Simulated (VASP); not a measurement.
# K3BrCl2 (P-3m1) in VASP: a series of runs, part 2 of 3

VASP 6.6.1. The steps go on from the part before.

### 4 Single point, PBEsol

This run uses another cell than the first one, of 33.60 Å³/atom.

The input, INCAR:

```
PREC = Accurate
ENCUT = 520
EDIFF = 1E-6
ISMEAR = 0
SIGMA = 0.01
LREAL = F
LASPH = T
NELM = 60
ALGO = Normal
ISIF = 2
LWAVE = F
LCHARG = T
GGA = PS
LELF = T
LVHAR = T
NBANDS = 33
```

The input, KPOINTS:

```
Automatic mesh
0
Gamma
  6 6 2
```

The input, POSCAR:

```
K3BrCl2
1.0
    4.5614560792      0.0000000000      0.0000000000
   -2.2807280396      3.9503365179      0.0000000000
    0.0000000000      0.0000000000     11.1890590310
K Br Cl
3 1 2
Direct
    0.0000000000      0.0000000000      0.5000000000
    0.3333333333      0.6666666667      0.1769820000
    0.6666666667      0.3333333333      0.8230180000
    0.0000000000      0.0000000000      0.0000000000
    0.3333333333      0.6666666667      0.6616930000
    0.6666666667      0.3333333333      0.3383070000
```

Potentials or basis: VASP PAW PBE potentials, release 64 (K_sv, Br, Cl).

Started as:

```sh
cat potpaw_PBE.64/K_sv/POTCAR potpaw_PBE.64/Br/POTCAR potpaw_PBE.64/Cl/POTCAR > POTCAR
mpirun -np 1 vasp_std > vasp.out
```

OUTCAR:

```text
PREC = Accurate
   ENCUT = 520
   EDIFF = 1E-6
   ISMEAR = 0
   LREAL = F
   LASPH = T
   NELM = 60
   ISIF = 2
   GGA = PS

 ion  position               nearest neighbor table
   1  0.000  0.000  0.500-   5 3.20   6 3.20   6 3.20   5 3.20   6 3.20   5 3.20
   2  0.333  0.667  0.177-   6 3.19   6 3.19   6 3.19   4 3.30   4 3.30   4 3.30
   3  0.667  0.333  0.823-   5 3.19   5 3.19   5 3.19   4 3.30   4 3.30   4 3.30
   4  0.000  0.000  0.000-   2 3.30   3 3.30   3 3.30   2 3.30   3 3.30   2 3.30
   5  0.333  0.667  0.662-   3 3.19   3 3.19   3 3.19   1 3.20   1 3.20   1 3.20
   6  0.667  0.333  0.338-   2 3.19   2 3.19   2 3.19   1 3.20   1 3.20   1 3.20
[... 700 lines left out ...]
  Total       -0.9445983     -0.9445981     -0.9352167      0.0000000     -0.0000000      0.0000000
  in kB       -7.5063113     -7.5063101     -7.4317598      0.0000000     -0.0000000      0.0000000
  external PRESSURE =      -7.4814604 kB  Pullay stress =       0.0000000 kB

 VOLUME and BASIS-vectors are now :
 -----------------------------------------------------------------------------
  energy-cutoff  :      520.00
  volume of cell :      201.62
      direct lattice vectors                 reciprocal lattice vectors
     4.561456079  0.000000000  0.000000000     0.219228243  0.126571495  0.000000000
    -2.280728040  3.950336518  0.000000000     0.000000000  0.253142991  0.000000000
     0.000000000  0.000000000 11.189059031     0.000000000  0.000000000  0.089373020

 POSITION                                       TOTAL-FORCE (eV/Angst)
 -----------------------------------------------------------------------------------
      0.00000      0.00000      5.59453        -0.000000      0.000000      0.000000
     -0.00000      2.63356      1.98026         0.000000      0.000000     -0.000191
      2.28073      1.31678      9.20880         0.000000     -0.000000      0.000191
      0.00000      0.00000      0.00000        -0.000000      0.000000      0.000000
     -0.00000      2.63356      7.40372        -0.000000      0.000000     -0.006090
      2.28073      1.31678      3.78534         0.000000     -0.000000      0.006090
 -----------------------------------------------------------------------------------
    total drift:                                0.000000     -0.000000      0.000000

  FREE ENERGIE OF THE ION-ELECTRON SYSTEM (eV)
  ---------------------------------------------------
  free  energy   TOTEN  =       -20.4692016102 eV

  energy  without entropy=      -20.4692016102  energy(sigma->0) =      -20.46920161
```

OSZICAR:

```text
N       E                     dE             d eps       ncg     rms          rms(c)
DAV:   1     0.361852283027E+03    0.36185E+03   -0.21331E+04   924   0.127E+03
DAV:   2     0.885236964292E+01   -0.35300E+03   -0.33774E+03  1226   0.330E+02
DAV:   3    -0.203171911702E+02   -0.29170E+02   -0.29069E+02  1400   0.803E+01
DAV:   4    -0.211147800359E+02   -0.79759E+00   -0.79579E+00  1408   0.141E+01
DAV:   5    -0.211583295819E+02   -0.43550E-01   -0.43546E-01  1352   0.217E+00    0.524E+00
DAV:   6    -0.204761313559E+02    0.68220E+00   -0.12787E+00  1151   0.399E+00    0.411E+00
DAV:   7    -0.204322467373E+02    0.43885E-01   -0.38116E-01  1167   0.227E+00    0.248E+00
DAV:   8    -0.204663074675E+02   -0.34061E-01   -0.88049E-02  1350   0.136E+00    0.424E-01
DAV:   9    -0.204666153374E+02   -0.30787E-03   -0.98759E-03  1176   0.383E-01    0.161E-01
DAV:  10    -0.204691231038E+02   -0.25078E-02   -0.29417E-03  1126   0.279E-01    0.336E-02
DAV:  11    -0.204691811005E+02   -0.57997E-04   -0.12784E-04  1424   0.459E-02    0.317E-02
DAV:  12    -0.204691969191E+02   -0.15819E-04   -0.83127E-05  1141   0.357E-02    0.982E-03
DAV:  13    -0.204691999177E+02   -0.29986E-05   -0.60339E-06  1296   0.110E-02    0.363E-03
DAV:  14    -0.204692015185E+02   -0.16008E-05   -0.10291E-06   958   0.443E-03    0.364E-03
DAV:  15    -0.204692016102E+02   -0.91721E-07   -0.74700E-07   870   0.448E-03
   1 F= -.20469202E+02 E0= -.20469202E+02  d E =-.398947E-35
```

stdout:

```text
POSCAR found type information on POSCAR K BrCl
 POSCAR found :  3 types and       6 ions
 scaLAPACK will be used
 -----------------------------------------------------------------------------
|                                                                             |
|                                                                             |
|     You enforced a specific xc type in the INCAR file but a different       |
|     I HOPE YOU KNOW WHAT YOU ARE DOING!                                     |
|                                                                             |
 -----------------------------------------------------------------------------

 LDA part: xc-table for (Slater+PW92), standard interpolation
 POSCAR, INCAR and KPOINTS ok, starting setup
 FFT: planning ... GRIDC
 FFT: planning ... GRID_SOFT
 FFT: planning ... GRID
 WAVECAR not read
 entering main loop
```

Run time: 2.7 min. Hardware: 1 thread of Intel Xeon 8481C, shared host; peak memory 0.35 GiB.

What came out:

```
Free energy            : -20.4692 eV
Pressure               : -0.7 GPa
Largest force          : 0.006 eV/Å
Band gap on the k mesh : 4.40 eV
```

Forces on the atoms (eV/Å):
```
K    0.000  0.000  0.000
K    0.000  0.000  0.000
K    0.000  0.000  0.000
Br   0.000  0.000  0.000
Cl   0.000  0.000 -0.006
Cl   0.000  0.000  0.006
```

Caveat: the PAW data sets were made with another functional, which shifts forces and pressure a little.

### 5 Single point, PBEsol

This run uses another cell than the first one, of 34.48 Å³/atom.

The input, INCAR:

```
SYSTEM = K3BrCl2
PREC = Accurate ; ENCUT = 520
EDIFF = 1E-7 ; ISMEAR = 0
SIGMA = 0.01 ; LREAL = .FALSE.
LASPH = .TRUE. ; NELM = 100
ALGO = Normal ; ISIF = 2
LWAVE = .FALSE. ; LCHARG = .TRUE.
GGA = PS ; LELF = .TRUE.
LVHAR = .TRUE. ; NBANDS = 33
```

The input, KPOINTS:

```
Automatic mesh
0
G
  6 6 2
  0 0 0
```

POSCAR, as its differences from that of step 4:

```diff
@@ -2,5 +2,5 @@
 1.0
-    4.5614560792      0.0000000000      0.0000000000
-   -2.2807280396      3.9503365179      0.0000000000
-    0.0000000000      0.0000000000     11.1890590310
+    4.6006121239      0.0000000000      0.0000000000
+   -2.3003060619      3.9842466444      0.0000000000
+    0.0000000000      0.0000000000     11.2851071541
 K Br Cl
```

Potentials or basis: VASP PAW PBE potentials, release 64 (K_sv, Br, Cl).

Started as:

```sh
cat potpaw_PBE.64/K_sv/POTCAR potpaw_PBE.64/Br/POTCAR potpaw_PBE.64/Cl/POTCAR > POTCAR
mpirun -np 1 vasp_std > vasp.out
```

OUTCAR:

```text
SYSTEM = K3BrCl2
   PREC = Accurate
   ENCUT = 520
   EDIFF = 1E-7
   ISMEAR = 0
   LREAL = .FALSE.
   LASPH = .TRUE.
   NELM = 100
   ISIF = 2
   GGA = PS

 ion  position               nearest neighbor table
   1  0.000  0.000  0.500-   5 3.22   6 3.22   6 3.22   5 3.22   6 3.22   5 3.22
   2  0.333  0.667  0.177-   6 3.22   6 3.22   6 3.22
   3  0.667  0.333  0.823-   5 3.22   5 3.22   5 3.22
   4  0.000  0.000  0.000-
   5  0.333  0.667  0.662-   3 3.22   3 3.22   3 3.22   1 3.22   1 3.22   1 3.22
   6  0.667  0.333  0.338-   2 3.22   2 3.22   2 3.22   1 3.22   1 3.22   1 3.22

  LATTYP: Found a hexagonal cell.
 ALAT       =     4.6006121239
[... 696 lines left out ...]
  -------------------------------------------------------------------------------------
  Total       -1.3892025     -1.3892023     -1.3810405     -0.0000000     -0.0000000      0.0000000
  in kB      -10.7599096    -10.7599079    -10.6966917     -0.0000000     -0.0000000      0.0000000
  external PRESSURE =     -10.7388364 kB  Pullay stress =       0.0000000 kB

 VOLUME and BASIS-vectors are now :
 -----------------------------------------------------------------------------
  energy-cutoff  :      520.00
  volume of cell :      206.86
      direct lattice vectors                 reciprocal lattice vectors
     4.600612124  0.000000000  0.000000000     0.217362380  0.125494239  0.000000000
    -2.300306062  3.984246644  0.000000000     0.000000000  0.250988478  0.000000000
     0.000000000  0.000000000 11.285107154     0.000000000  0.000000000  0.088612362

 POSITION                                       TOTAL-FORCE (eV/Angst)
 -----------------------------------------------------------------------------------
      0.00000      0.00000      5.64255         0.000000      0.000000     -0.000000
     -0.00000      2.65616      1.99726        -0.000000      0.000000     -0.005056
      2.30031      1.32808      9.28785         0.000000     -0.000000      0.005056
      0.00000      0.00000      0.00000         0.000000      0.000000     -0.000000
     -0.00000      2.65616      7.46728         0.000000      0.000000     -0.006433
      2.30031      1.32808      3.81783        -0.000000      0.000000      0.006433
 -----------------------------------------------------------------------------------
    total drift:                                0.000000     -0.000000      0.000000

  FREE ENERGIE OF THE ION-ELECTRON SYSTEM (eV)
  ---------------------------------------------------
  free  energy   TOTEN  =       -20.4403202995 eV

  energy  without entropy=      -20.4403202995  energy(sigma->0) =      -20.44032030
```

Wall time 2.8 min (1 thread of Intel Xeon 8481C, shared host); peak memory 0.35 GiB.

What came out:

```yaml
Free_energy: -20.4403 eV
Pressure: -1.1 GPa
Largest_force: 0.006 eV/Å
Band_gap_on_the_k_mesh: 4.33 eV
```

Forces on the atoms (eV/Å):
```
K    0.000  0.000  0.000
K    0.000  0.000 -0.005
K    0.000  0.000  0.005
Br   0.000  0.000  0.000
Cl   0.000  0.000 -0.006
Cl   0.000  0.000  0.006
```

Levels at points of the mesh, in eV from the valence-band top:
```csv
k point,band 21,band 22,band 23,band 24,band 25,band 26,band 27,band 28
"(0.00, 0.00, 0.00)",-0.57,-0.25,0.00,0.00,4.33,6.10,6.19,7.38
"(0.50, 0.00, 0.00)",-0.71,-0.60,-0.38,-0.19,5.95,6.73,6.88,7.29
"(0.00, 0.00, 0.50)",-0.55,-0.46,-0.01,-0.01,4.93,4.98,6.65,7.39
"(0.50, 0.00, 0.50)",-0.71,-0.66,-0.39,-0.19,6.31,6.39,6.66,7.27
```

Caveat: the PAW data sets were made with another functional, which shifts forces and pressure a little.

(Part 2 of 3 ends here.)
